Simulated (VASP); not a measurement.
# YZn (Fm-3m) in VASP: further runs, part 2 of 2

VASP 6.6.1. Earlier steps stand in the parts before.

### 4 Single point, r2SCAN

The input, POSCAR:

```
YZn
1.0
    0.0000000000      2.9629870000      2.9629870000
    2.9629870000      0.0000000000      2.9629870000
    2.9629870000      2.9629870000      0.0000000000
Y Zn
1 1
Direct
    0.0000000000      0.0000000000      0.0000000000
    0.4915625684      0.5084374316      0.4915625684
```

The input, INCAR.step1:

```
SYSTEM = YZn
ALGO = Normal ; EDIFF = 1E-4
ENCUT = 520 ; GGA = PE
ISMEAR = -1 ; LASPH = .True.
LCHARG = .False. ; LREAL = .False.
LWAVE = .True. ; NBANDS = 18
NELM = 80 ; PREC = Accurate
SIGMA = 0.1
```

The input, INCAR.step2:

```
SYSTEM = YZn
ALGO = Normal ; EDIFF = 1E-6
ENCUT = 520 ; ISIF = 2
ISMEAR = -1 ; ISTART = 1
LASPH = .True. ; LCHARG = .True.
LELF = .True. ; LMIXTAU = .True.
LREAL = .False. ; LVHAR = .True.
LWAVE = .False. ; METAGGA = R2SCAN
NBANDS = 18 ; NELM = 80
PREC = Accurate ; SIGMA = 0.1
```

The input, KPOINTS:

```
k-points
0
Gamma
  8 8 8
  0 0 0
```

Potentials or basis: VASP PAW PBE potentials, release 64 (Y_sv, Zn).

Command:

```bash
cat potpaw_PBE.64/Y_sv/POTCAR potpaw_PBE.64/Zn/POTCAR > POTCAR
cp INCAR.step1 INCAR
mpirun -np 1 vasp_std > vasp.out
cp INCAR.step2 INCAR
mpirun -np 1 vasp_std > vasp.out
```

OUTCAR:

```text
SYSTEM = YZn
   EDIFF = 1E-6
   ENCUT = 520
   ISIF = 2
   ISMEAR = -1
   ISTART = 1
   LASPH = .True.
   LREAL = .False.
   METAGGA = R2SCAN
   NELM = 80
   PREC = Accurate

 ion  position               nearest neighbor table
   1  0.000  0.000  0.000-   2 2.91   2 2.96   2 2.96   2 2.96   2 2.96   2 3.01
   2  0.492  0.508  0.492-   1 2.91   1 2.96   1 2.96   1 2.96   1 2.96   1 3.01

  LATTYP: Found a face centered cubic cell.
 ALAT       =     5.9259740000

  Lattice vectors:

[... 692 lines left out ...]

  FORCE on cell =-STRESS in cart. coord.  units (eV):
  Direction    XX          YY          ZZ          XY          YZ          ZX
  --------------------------------------------------------------------------------------
  -------------------------------------------------------------------------------------
  Total       -0.2514606     -0.1973833     -0.2514606      0.0000000      0.0000000     -0.0000000
  in kB       -7.7439279     -6.0785743     -7.7439279      0.0000000      0.0000000     -0.0000000
  external PRESSURE =      -7.1888100 kB  Pullay stress =       0.0000000 kB

 VOLUME and BASIS-vectors are now :
 -----------------------------------------------------------------------------
  energy-cutoff  :      520.00
  volume of cell :       52.03
      direct lattice vectors                 reciprocal lattice vectors
     0.000000000  2.962987000  2.962987000    -0.168748631  0.168748631  0.168748631
     2.962987000  0.000000000  2.962987000     0.168748631 -0.168748631  0.168748631
     2.962987000  2.962987000  0.000000000     0.168748631  0.168748631 -0.168748631

 POSITION                                       TOTAL-FORCE (eV/Angst)
 -----------------------------------------------------------------------------------
      0.00000      0.00000      0.00000         0.000000     -0.159276      0.000000
      2.96299      2.91299      2.96299         0.000000      0.159276      0.000000
 -----------------------------------------------------------------------------------
    total drift:                               -0.000011      0.003002     -0.000011

  FREE ENERGIE OF THE ION-ELECTRON SYSTEM (eV)
  ---------------------------------------------------
  free  energy   TOTEN  =       -29.4365098213 eV

  energy  without entropy=      -29.3788624780  energy(sigma->0) =      -29.40768615
```

OUTCAR.step1:

```text
SYSTEM = YZn
   EDIFF = 1E-4
   ENCUT = 520
   GGA = PE
   ISMEAR = -1
   LASPH = .True.
   LREAL = .False.
[... 724 lines left out ...]
      0.00000      0.00000      0.00000         0.000000     -0.159112      0.000000
      2.96299      2.91299      2.96299         0.000000      0.159112      0.000000
 -----------------------------------------------------------------------------------
    total drift:                                0.000000      0.000307      0.000000

  FREE ENERGIE OF THE ION-ELECTRON SYSTEM (eV)
  ---------------------------------------------------
  free  energy   TOTEN  =        -7.7592018104 eV

  energy  without entropy=       -7.6889893938  energy(sigma->0) =       -7.72409560
```

OSZICAR.step1:

```text
N       E                     dE             d eps       ncg     rms          rms(c)
DAV:   1     0.115673652766E+03    0.11567E+03   -0.11520E+04  2124   0.144E+03
DAV:   2    -0.220741510422E+01   -0.11788E+03   -0.11523E+03  2242   0.309E+02
DAV:   3    -0.804726127943E+01   -0.58398E+01   -0.57688E+01  2826   0.646E+01
DAV:   4    -0.819747996958E+01   -0.15022E+00   -0.14971E+00  2900   0.787E+00
DAV:   5    -0.819898329870E+01   -0.15033E-02   -0.15031E-02  2620   0.708E-01    0.271E+01
DAV:   6    -0.784190604945E+01    0.35708E+00   -0.71277E-01  2730   0.938E+00    0.167E+01
DAV:   7    -0.777272994733E+01    0.69176E-01   -0.55359E-01  2810   0.474E+00    0.334E+00
DAV:   8    -0.776331723260E+01    0.94127E-02   -0.64897E-02  2524   0.271E+00    0.812E-01
DAV:   9    -0.775931771903E+01    0.39995E-02   -0.28453E-02  2218   0.119E+00    0.338E-01
DAV:  10    -0.775919597120E+01    0.12175E-03   -0.19978E-03  2238   0.269E-01    0.190E-01
DAV:  11    -0.775920181043E+01   -0.58392E-05   -0.12914E-04  1898   0.861E-02
   1 F= -.77592018E+01 E0= -.77240956E+01  d E =-.702124E-01
```

It took 2.2 min on 1 thread of AMD EPYC 9R45 (Zen 5), shared host; peak memory 0.21 GiB.

Results:

* Free energy: -29.4365 eV
* Pressure: -0.7 GPa
* Largest force: 0.159 eV/Å
* Band gap on the k mesh: none (metal or under the smearing width)

Forces in eV/Å, atoms in the order of the input:
```
Y    0.000 -0.159  0.000
Zn   0.000  0.159  0.000
```

Stress tensor (GPa, compression positive):
```
-0.77  0.00  0.00
 0.00 -0.61  0.00
 0.00  0.00 -0.77
```

Caveat: the PAW data sets were made with another functional, which shifts forces and pressure a little.

### 5 Single point, r2SCAN

Edit POSCAR of step 4 so:

```diff
@@ -9,2 +9,2 @@
     0.0000000000      0.0000000000      0.0000000000
-    0.4915625684      0.5084374316      0.4915625684
+    0.5084374316      0.4915625684      0.5084374316
```

The input, INCAR.step1:

```
SYSTEM = YZn
PREC     = Accurate       ! precision mode
ENCUT    = 520            ! plane-wave cutoff, eV
ISMEAR   = -1             ! smearing method
SIGMA    = 0.1            ! smearing width, eV
LREAL    = .FALSE.        ! projectors in reciprocal space
LASPH    = .TRUE.         ! aspherical terms in the spheres
NELM     = 80             ! most SCF steps
NBANDS   = 18             ! bands
GGA      = PE             ! functional
ALGO     = Normal         ! electronic algorithm
EDIFF    = 1E-4           ! SCF threshold, eV
LWAVE    = .TRUE.         ! write WAVECAR
LCHARG   = .FALSE.        ! write CHGCAR
```

The input, INCAR.step2:

```
SYSTEM = YZn
PREC     = Accurate       ! precision mode
ENCUT    = 520            ! plane-wave cutoff, eV
EDIFF    = 1E-6           ! SCF threshold, eV
ISMEAR   = -1             ! smearing method
SIGMA    = 0.1            ! smearing width, eV
LREAL    = .FALSE.        ! projectors in reciprocal space
LASPH    = .TRUE.         ! aspherical terms in the spheres
NELM     = 80             ! most SCF steps
ALGO     = Normal         ! electronic algorithm
ISIF     = 2              ! what is computed and relaxed
LWAVE    = .FALSE.        ! write WAVECAR
LCHARG   = .TRUE.         ! write CHGCAR
METAGGA  = R2SCAN         ! meta-GGA
LMIXTAU  = .TRUE.       
LELF     = .TRUE.         ! ELF
LVHAR    = .TRUE.       
NBANDS   = 18             ! bands
ISTART   = 1
```

The input, KPOINTS:

```
regular mesh
0
G
  8 8 8
  0 0 0
```

Command:

```bash
cat potpaw_PBE.64/Y_sv/POTCAR potpaw_PBE.64/Zn/POTCAR > POTCAR
cp INCAR.step1 INCAR
mpirun -np 1 vasp_std > vasp.out
cp INCAR.step2 INCAR
mpirun -np 1 vasp_std > vasp.out
```

It took 2.1 min on 1 thread of AMD EPYC 9R45 (Zen 5), shared host; peak memory 0.21 GiB.

Results (log left out):

```yaml
Free_energy: -29.4365 eV
Pressure: -0.7 GPa
Largest_force: 0.159 eV/Å
Band_gap_on_the_k_mesh: none (metal or under the smearing width)
```

Forces on the atoms (eV/Å):
```
Y    0.000  0.159  0.000
Zn   0.000 -0.159  0.000
```

Stress tensor (GPa, compression positive):
```
-0.77  0.00  0.00
 0.00 -0.61  0.00
 0.00  0.00 -0.77
```

Levels at points of the mesh, in eV from the Fermi level:
```tsv
k point	band 10	band 11	band 12	band 13	band 14	band 15
(0.00, 0.00, 0.00)	-6.88	1.83	1.83	1.83	2.87	2.88
(0.50, 0.00, 0.00)	-3.83	-2.88	0.18	0.18	3.73	3.73
(0.50, 0.50, 0.00)	-4.45	-1.11	0.08	2.43	2.44	3.74
(0.50, 0.00, 0.50)	-4.45	-1.11	0.09	2.43	2.43	3.74
```

Caveat: the PAW data sets were made with another functional, which shifts forces and pressure a little.

### 6 Single point, r2SCAN

Edit POSCAR of step 5 so:

```diff
@@ -9,2 +9,2 @@
     0.0000000000      0.0000000000      0.0000000000
-    0.5084374316      0.4915625684      0.5084374316
+    0.5168748631      0.4831251369      0.5168748631
```

The input, INCAR.step1:

```
PREC     = Accurate       # precision mode
ENCUT    = 520            # plane-wave cutoff, eV
ISMEAR   = -1             # smearing method
SIGMA    = 0.1            # smearing width, eV
LREAL    = F              # projectors in reciprocal space
LASPH    = T              # aspherical terms in the spheres
NELM     = 60             # most SCF steps
NBANDS   = 18             # bands
GGA      = PE             # functional
ALGO     = Normal         # electronic algorithm
EDIFF    = 1E-4           # SCF threshold, eV
LWAVE    = T              # write WAVECAR
LCHARG   = F              # write CHGCAR
```

The input, INCAR.step2:

```
PREC     = Accurate       # precision mode
ENCUT    = 520            # plane-wave cutoff, eV
EDIFF    = 1E-6           # SCF threshold, eV
ISMEAR   = -1             # smearing method
SIGMA    = 0.1            # smearing width, eV
LREAL    = F              # projectors in reciprocal space
LASPH    = T              # aspherical terms in the spheres
NELM     = 60             # most SCF steps
ALGO     = Normal         # electronic algorithm
ISIF     = 2              # what is computed and relaxed
LWAVE    = F              # write WAVECAR
LCHARG   = T              # write CHGCAR
METAGGA  = R2SCAN         # meta-GGA
LMIXTAU  = T            
LELF     = T              # ELF
LVHAR    = T            
NBANDS   = 18             # bands
ISTART   = 1
```

The input, KPOINTS:

```
regular mesh
0
Gamma
  8 8 8
```

Potentials or basis: VASP PAW PBE potentials, release 64 (Y_sv, Zn).

Command:

```bash
cat potpaw_PBE.64/Y_sv/POTCAR potpaw_PBE.64/Zn/POTCAR > POTCAR
cp INCAR.step1 INCAR
mpirun -np 1 vasp_std > vasp.out
cp INCAR.step2 INCAR
mpirun -np 1 vasp_std > vasp.out
```

Run time: 1.9 min. Hardware: 1 thread of AMD EPYC 9R45 (Zen 5), shared host; peak memory 0.21 GiB.

The run converged. Its results:

```yaml
Free_energy: -29.4242 eV
Pressure: -0.7 GPa
Largest_force: 0.321 eV/Å
Band_gap_on_the_k_mesh: none (metal or under the smearing width)
```

Forces in eV/Å, atoms in the order of the input:
```
Y    0.000  0.321  0.000
Zn   0.000 -0.321  0.000
```

Stress tensor (GPa, compression positive):
```
-0.88  0.00  0.00
 0.00 -0.22  0.00
 0.00  0.00 -0.88
```

Levels at points of the mesh, in eV from the Fermi level:
| k point | band 9 | band 10 | band 11 | band 12 | band 13 | band 14 | band 15 | band 16 |
| --- | --- | --- | --- | --- | --- | --- | --- | --- |
| (0.00, 0.00, 0.00) | -7.50 | -6.88 | 1.81 | 1.81 | 1.84 | 2.83 | 2.88 | 5.11 |
| (0.50, 0.00, 0.00) | -7.42 | -3.84 | -2.87 | 0.18 | 0.19 | 3.73 | 3.74 | 4.49 |
| (0.50, 0.50, 0.00) | -7.39 | -4.44 | -1.10 | 0.06 | 2.42 | 2.47 | 3.76 | 4.28 |
| (0.50, 0.00, 0.50) | -7.40 | -4.44 | -1.10 | 0.09 | 2.44 | 2.44 | 3.74 | 4.28 |

Caveat: the PAW data sets were made with another functional, which shifts forces and pressure a little.
